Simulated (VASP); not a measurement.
# CuPd (Skaergaardite) (Pm-3m) in VASP: a series of runs, part 2 of 2

VASP 6.6.1. The steps go on from the part before.

### Step 4. Relaxation of cell and atoms, PBEsol

This run uses another cell than the first one, of 13.34 Å³/atom, 1.068 times its volume.

File INCAR:

```
PREC = Accurate ; ENCUT = 600
EDIFF = 1E-6 ; ISMEAR = -1
SIGMA = 0.15 ; LREAL = False
LASPH = True ; NELM = 100
ALGO = Normal ; ISIF = 3
LWAVE = False ; LCHARG = False
GGA = PS ; IBRION = 2
NSW = 80 ; EDIFFG = -0.01
```

File KPOINTS:

```
regular mesh
0
Gamma
  7 7 7
```

File POSCAR:

```
CuPd
1.0
    2.9880000000      0.0000000000      0.0000000000
    0.0000000000      2.9880000000      0.0000000000
    0.0000000000      0.0000000000      2.9880000000
Cu Pd
1 1
Direct
    0.0000000000      0.0000000000      0.0000000000
    0.5000000000      0.5000000000      0.5000000000
```

Potentials or basis: VASP PAW PBE potentials, release 64 (Cu, Pd).

Launch:

```
$ cat potpaw_PBE.64/Cu/POTCAR potpaw_PBE.64/Pd/POTCAR > POTCAR
$ mpirun -np 1 vasp_std > vasp.out
```

OUTCAR:

```text
PREC = Accurate
   ENCUT = 600
   EDIFF = 1E-6
   ISMEAR = -1
   LREAL = False
   LASPH = True
   NELM = 100
   ISIF = 3
   GGA = PS
   IBRION = 2
   NSW = 80
   EDIFFG = -0.01

 ion  position               nearest neighbor table
   1  0.000  0.000  0.000-   2 2.59   2 2.59   2 2.59   2 2.59   2 2.59   2 2.59   2 2.59   2 2.59

   2  0.500  0.500  0.500-   1 2.59   1 2.59   1 2.59   1 2.59   1 2.59   1 2.59   1 2.59   1 2.59

  LATTYP: Found a simple cubic cell.
 ALAT       =     2.9880000000

  Lattice vectors:

 A1 = (   2.9880000000,   0.0000000000,   0.0000000000)
 A2 = (   0.0000000000,   2.9880000000,   0.0000000000)
 A3 = (   0.0000000000,   0.0000000000,   2.9880000000)

Analysis of symmetry for initial positions (statically):
=====================================================================
 Subroutine PRICEL returns:
 Original cell was already a primitive cell.

 Routine SETGRP: Setting up the symmetry group for a
 simple cubic supercell.

 Subroutine GETGRP returns: Found 48 space group operations
 (whereof 48 operations were pure point group operations)
 out of a pool of 48 trial point group operations.

The static configuration has the point symmetry O_h .

Analysis of symmetry for dynamics (positions and initial velocities):
=====================================================================
 Subroutine PRICEL returns:
 Original cell was already a primitive cell.

 Routine SETGRP: Setting up the symmetry group for a
 simple cubic supercell.

 Subroutine GETGRP returns: Found 48 space group operations
 (whereof 48 operations were pure point group operations)
 out of a pool of 48 trial point group operations.

The dynamic configuration has the point symmetry O_h .

 Subroutine INISYM returns: Found 48 space group operations
 (whereof 48 operations are pure point group operations),
 and found     1 'primitive' translations

----------------------------------------------------------------------------------------

[... 103 lines left out ...]
   EFERMI_NEDOS =   21; number of points for ismear=-14 and -15
   IALGO  =     38    algorithm
   IMIX   =      4    mixing-type and parameters
     AMIX     =   0.40;   BMIX     =  1.00
     AMIX_MAG =   1.60;   BMIX_MAG =  1.00
  volume/ion in A,a.u.               =      13.34        90.01
  Fermi-wavevector in a.u.,A,eV,Ry     =   1.511590  2.856491 31.088010  2.284904
  Thomas-Fermi vector in A             =   2.621627
   LORBIT       =      0    0 simple, 1 ext, 2 COOP (PROOUT), +10 PAW based schemes
   GGA     = PS    functional components
   LHFCALC =     F    Hartree Fock is set to
   AEXX    =    0.0000 exact exchange contribution
   IVDW    =     0    specifies the selected vdW correction
   LEPSILON=     F    determine dielectric tensor
   LRPA    =     F    only Hartree local field effects (RPA)
 conjugate gradient relaxation of ions
 non-spin polarized calculation
  energy-cutoff  :      600.00
  volume of cell :       26.68
 maximum number of plane-waves:       905
 NGX is ok and might be reduce to    24
   NGX = 11   NGY = 11   NGZ = 11

--------------------------------------- Ionic step        1  -------------------------------------------

 number of electron      21.0000025 magnetization

 Free energy of the ion-electron system (eV)
  ---------------------------------------------------
  ext. energy  EPLUGINS =         0.00000000
  ---------------------------------------------------
  free energy    TOTEN  =       -10.53644832 eV

  energy without entropy =      -10.42899732  energy(sigma->0) =      -10.48272282

------------------------ aborting loop because EDIFF is reached ----------------------------------------

  FORCE on cell =-STRESS in cart. coord.  units (eV):
  Direction    XX          YY          ZZ          XY          YZ          ZX
  --------------------------------------------------------------------------------------
  -------------------------------------------------------------------------------------
  Total       -0.7391181     -0.7391181     -0.7391181     -0.0000000      0.0000000     -0.0000000
  in kB      -44.3897465    -44.3897465    -44.3897465     -0.0000000      0.0000000     -0.0000000
  external PRESSURE =     -44.3897465 kB  Pullay stress =       0.0000000 kB
[... 59 lines left out ...]
--------------------------------------- Ionic step        3  -------------------------------------------

 number of electron      21.0000022 magnetization

 Free energy of the ion-electron system (eV)
  ---------------------------------------------------
  ext. energy  EPLUGINS =         0.00000000
  ---------------------------------------------------
  free energy    TOTEN  =       -10.54590749 eV

  energy without entropy =      -10.43984191  energy(sigma->0) =      -10.49287470

 E-fermi :   8.6347     XC(G=0): -13.2870

 val. band max:        8.5377780438   @ k =   0.4286   0.4286   0.0000
 cond. band min:       9.0901549889   @ k =   0.2857   0.2857   0.2857
 fundamental gap:      0.5523769451
 Fermi energy:         8.6347499398

 k-point     1 :       0.0000    0.0000    0.0000
  band No.  band energies     occupation
      1       0.5544      2.00000
      2       3.8395      2.00000
      3       3.8395      2.00000
      4       6.0092      2.00000
      5       6.0092      2.00000
      6       6.0092      2.00000
      7       7.3863      1.99951
      8       7.3863      1.99951
      9       8.3928      1.66757
     10       8.3928      1.66757
     11       8.3928      1.66757
     12      17.5641      0.00000
     13      17.5641      0.00000
     14      17.5641      0.00000
[... 350 lines left out ...]
  FREE ENERGIE OF THE ION-ELECTRON SYSTEM (eV)
  ---------------------------------------------------
  free  energy   TOTEN  =       -10.5459074941 eV

  energy  without entropy=      -10.4398419104  energy(sigma->0) =      -10.49287470

 reached required accuracy - stopping structural energy minimisation
```

CONTCAR:

```text
CuPd
   1.00000000000000
     2.9628124495734101    0.0000000000000000   -0.0000000000000000
    -0.0000000000000000    2.9628124495734101    0.0000000000000000
    -0.0000000000000000    0.0000000000000000    2.9628124495734101
  Cu              Pd
     1     1
Direct
     0.0000000000000000    0.0000000000000000    0.0000000000000000
     0.5000000000000000    0.5000000000000000    0.5000000000000000

  0.00000000E+00  0.00000000E+00  0.00000000E+00
  0.00000000E+00  0.00000000E+00  0.00000000E+00
```

Run time: 14 s. Hardware: 1 thread of Intel Xeon Platinum 8488C (Sapphire Rapids), shared host; peak memory 0.15 GiB.

Results:

| Quantity | Value |
| --- | --- |
| Free energy | -10.5459 eV |
| Relaxed volume | 13.00 Å³/atom |
| Relaxed cell | a = 2.963 Å, b = 2.963 Å, c = 2.963 Å, α = 90.00°, β = 90.00°, γ = 90.00° |
| Space group after relaxing (to 0.05 Å) | Pm-3m (No. 221) |
| Energy gained by relaxing | 4.7 meV/atom |
| Ionic steps | 3 |
| Pressure after relaxing | 0.0 GPa |
| Band gap on the k mesh | none (metal or under the smearing width) |

The path:
| step | energy change (eV) | largest force (eV/Å) | pressure (GPa) | volume (Å³) |
| --- | --- | --- | --- | --- |
| 1 | 0.0000 | 0.0000 | -4.44 | 26.68 |
| 2 | 0.0028 | 0.0000 | 5.59 | 25.28 |
| 3 | -0.0095 | 0.0000 | -0.03 | 26.01 |

Final structure:
```cif
data_structure
_symmetry_space_group_name_H-M 'P 1'
_symmetry_Int_Tables_number 1
_cell_length_a 2.9628
_cell_length_b 2.9628
_cell_length_c 2.9628
_cell_angle_alpha 90.000
_cell_angle_beta 90.000
_cell_angle_gamma 90.000
_cell_volume 26.01
loop_
_atom_site_label
_atom_site_type_symbol
_atom_site_fract_x
_atom_site_fract_y
_atom_site_fract_z
_atom_site_occupancy
Cu1 Cu 0.00000 0.00000 0.00000 1
Pd1 Pd 0.50000 0.50000 0.50000 1
```

Caveat: the PAW data sets were made with another functional, which shifts forces and pressure a little.

### Step 5. Relaxation of cell and atoms, PBEsol+D3(BJ)

This run uses another cell than the first one, of 13.34 Å³/atom, 1.068 times its volume.

File INCAR:

```
SYSTEM = CuPd
ALGO     = Normal         ! electronic algorithm
EDIFF    = 1E-6           ! SCF threshold, eV
EDIFFG   = -0.01          ! ionic threshold
ENCUT    = 600            ! plane-wave cutoff, eV
GGA      = PS             ! functional
IBRION   = 2              ! ionic algorithm
ISIF     = 3              ! what is computed and relaxed
ISMEAR   = -1             ! smearing method
IVDW     = 12             ! dispersion correction
LASPH    = .TRUE.         ! aspherical terms in the spheres
LCHARG   = .FALSE.        ! write CHGCAR
LREAL    = .FALSE.        ! projectors in reciprocal space
LWAVE    = .FALSE.        ! write WAVECAR
NELM     = 60             ! most SCF steps
NSW      = 80             ! ionic steps
PREC     = Accurate       ! precision mode
SIGMA    = 0.15           ! smearing width, eV
```

File KPOINTS:

```
k-points
0
G
  7 7 7
  0 0 0
```

POSCAR is that of step 4.

Launch:

```
$ cat potpaw_PBE.64/Cu/POTCAR potpaw_PBE.64/Pd/POTCAR > POTCAR
$ mpirun -np 1 vasp_std > vasp.out
```

It took 16 s on 1 thread of Intel Xeon Platinum 8488C (Sapphire Rapids), shared host; peak memory 0.15 GiB.

The run converged. Its results:

| Property | Result |
| --- | --- |
| Free energy | -11.7348 eV |
| Relaxed volume | 12.50 Å³/atom |
| Relaxed cell | a = 2.924 Å, b = 2.924 Å, c = 2.924 Å, α = 90.00°, β = 90.00°, γ = 90.00° |
| Space group after relaxing (to 0.05 Å) | Pm-3m (No. 221) |
| Energy gained by relaxing | 31.2 meV/atom |
| Ionic steps | 4 |
| Pressure after relaxing | 0.1 GPa |
| Band gap on the k mesh | none (metal or under the smearing width) |
| Dispersion energy per atom | -0.607 eV |

Step by step:
```tsv
step	energy change (eV)	largest force (eV/Å)	pressure (GPa)	volume (Å³)
1	0.0000	0.0000	-11.32	26.68
2	0.0375	0.0000	19.46	23.20
3	-0.0624	0.0000	-0.37	25.03
4	-0.0624	0.0000	0.07	24.99
```

Final structure:
```cif
data_structure
_symmetry_space_group_name_H-M 'P 1'
_symmetry_Int_Tables_number 1
_cell_length_a 2.9238
_cell_length_b 2.9238
_cell_length_c 2.9238
_cell_angle_alpha 90.000
_cell_angle_beta 90.000
_cell_angle_gamma 90.000
_cell_volume 24.99
loop_
_atom_site_label
_atom_site_type_symbol
_atom_site_fract_x
_atom_site_fract_y
_atom_site_fract_z
_atom_site_occupancy
Cu1 Cu 0.00000 0.00000 0.00000 1
Pd1 Pd 0.50000 0.50000 0.50000 1
```

Levels at points of the mesh, in eV from the Fermi level:
| k point | band 8 | band 9 | band 10 | band 11 | band 12 | band 13 | band 14 |
| --- | --- | --- | --- | --- | --- | --- | --- |
| (0.00, 0.00, 0.00) | -1.30 | -0.23 | -0.23 | -0.23 | 9.11 | 9.11 | 9.11 |

Caveat: the PAW data sets were made with another functional, which shifts forces and pressure a little; pairwise dispersion overbinds metals, which lowers pressure and volume.

### Step 6. Summary

| task | level | potentials or basis | cell | cutoff (eV) | gap on the mesh (eV) | pressure (GPa) | relaxed volume (Å³/atom) |
| --- | --- | --- | --- | --- | --- | --- | --- |
| single point | PBEsol+D3(BJ) | VASP PAW PBE potentials, release 64 (Cu, Pd) | Pm-3m, 12.49 Å³/atom | 520 | none | 0.4 | - |
| relaxation of cell and atoms | LDA | VASP PAW LDA potentials, release 64 (Cu, Pd) | relaxed | 600 | none | 0.0 | 12.60 |
| relaxation of cell and atoms | PBEsol | VASP PAW PBE potentials, release 64 (Cu, Pd) | relaxed | 600 | none | 0.0 | 13.00 |
| relaxation of cell and atoms | PBEsol+D3(BJ) | VASP PAW PBE potentials, release 64 (Cu, Pd) | relaxed | 600 | none | 0.1 | 12.50 |

Alike in all rows: no spin polarisation; k mesh 7 × 7 × 7; smearing fermi-dirac 0.15 eV.

Caveats: the PAW data sets were made with another functional, which shifts forces and pressure a little (some runs); pairwise dispersion overbinds metals, which lowers pressure and volume (some runs).

Total energies depend on the potentials used, so only differences within one code and one set of settings carry meaning.
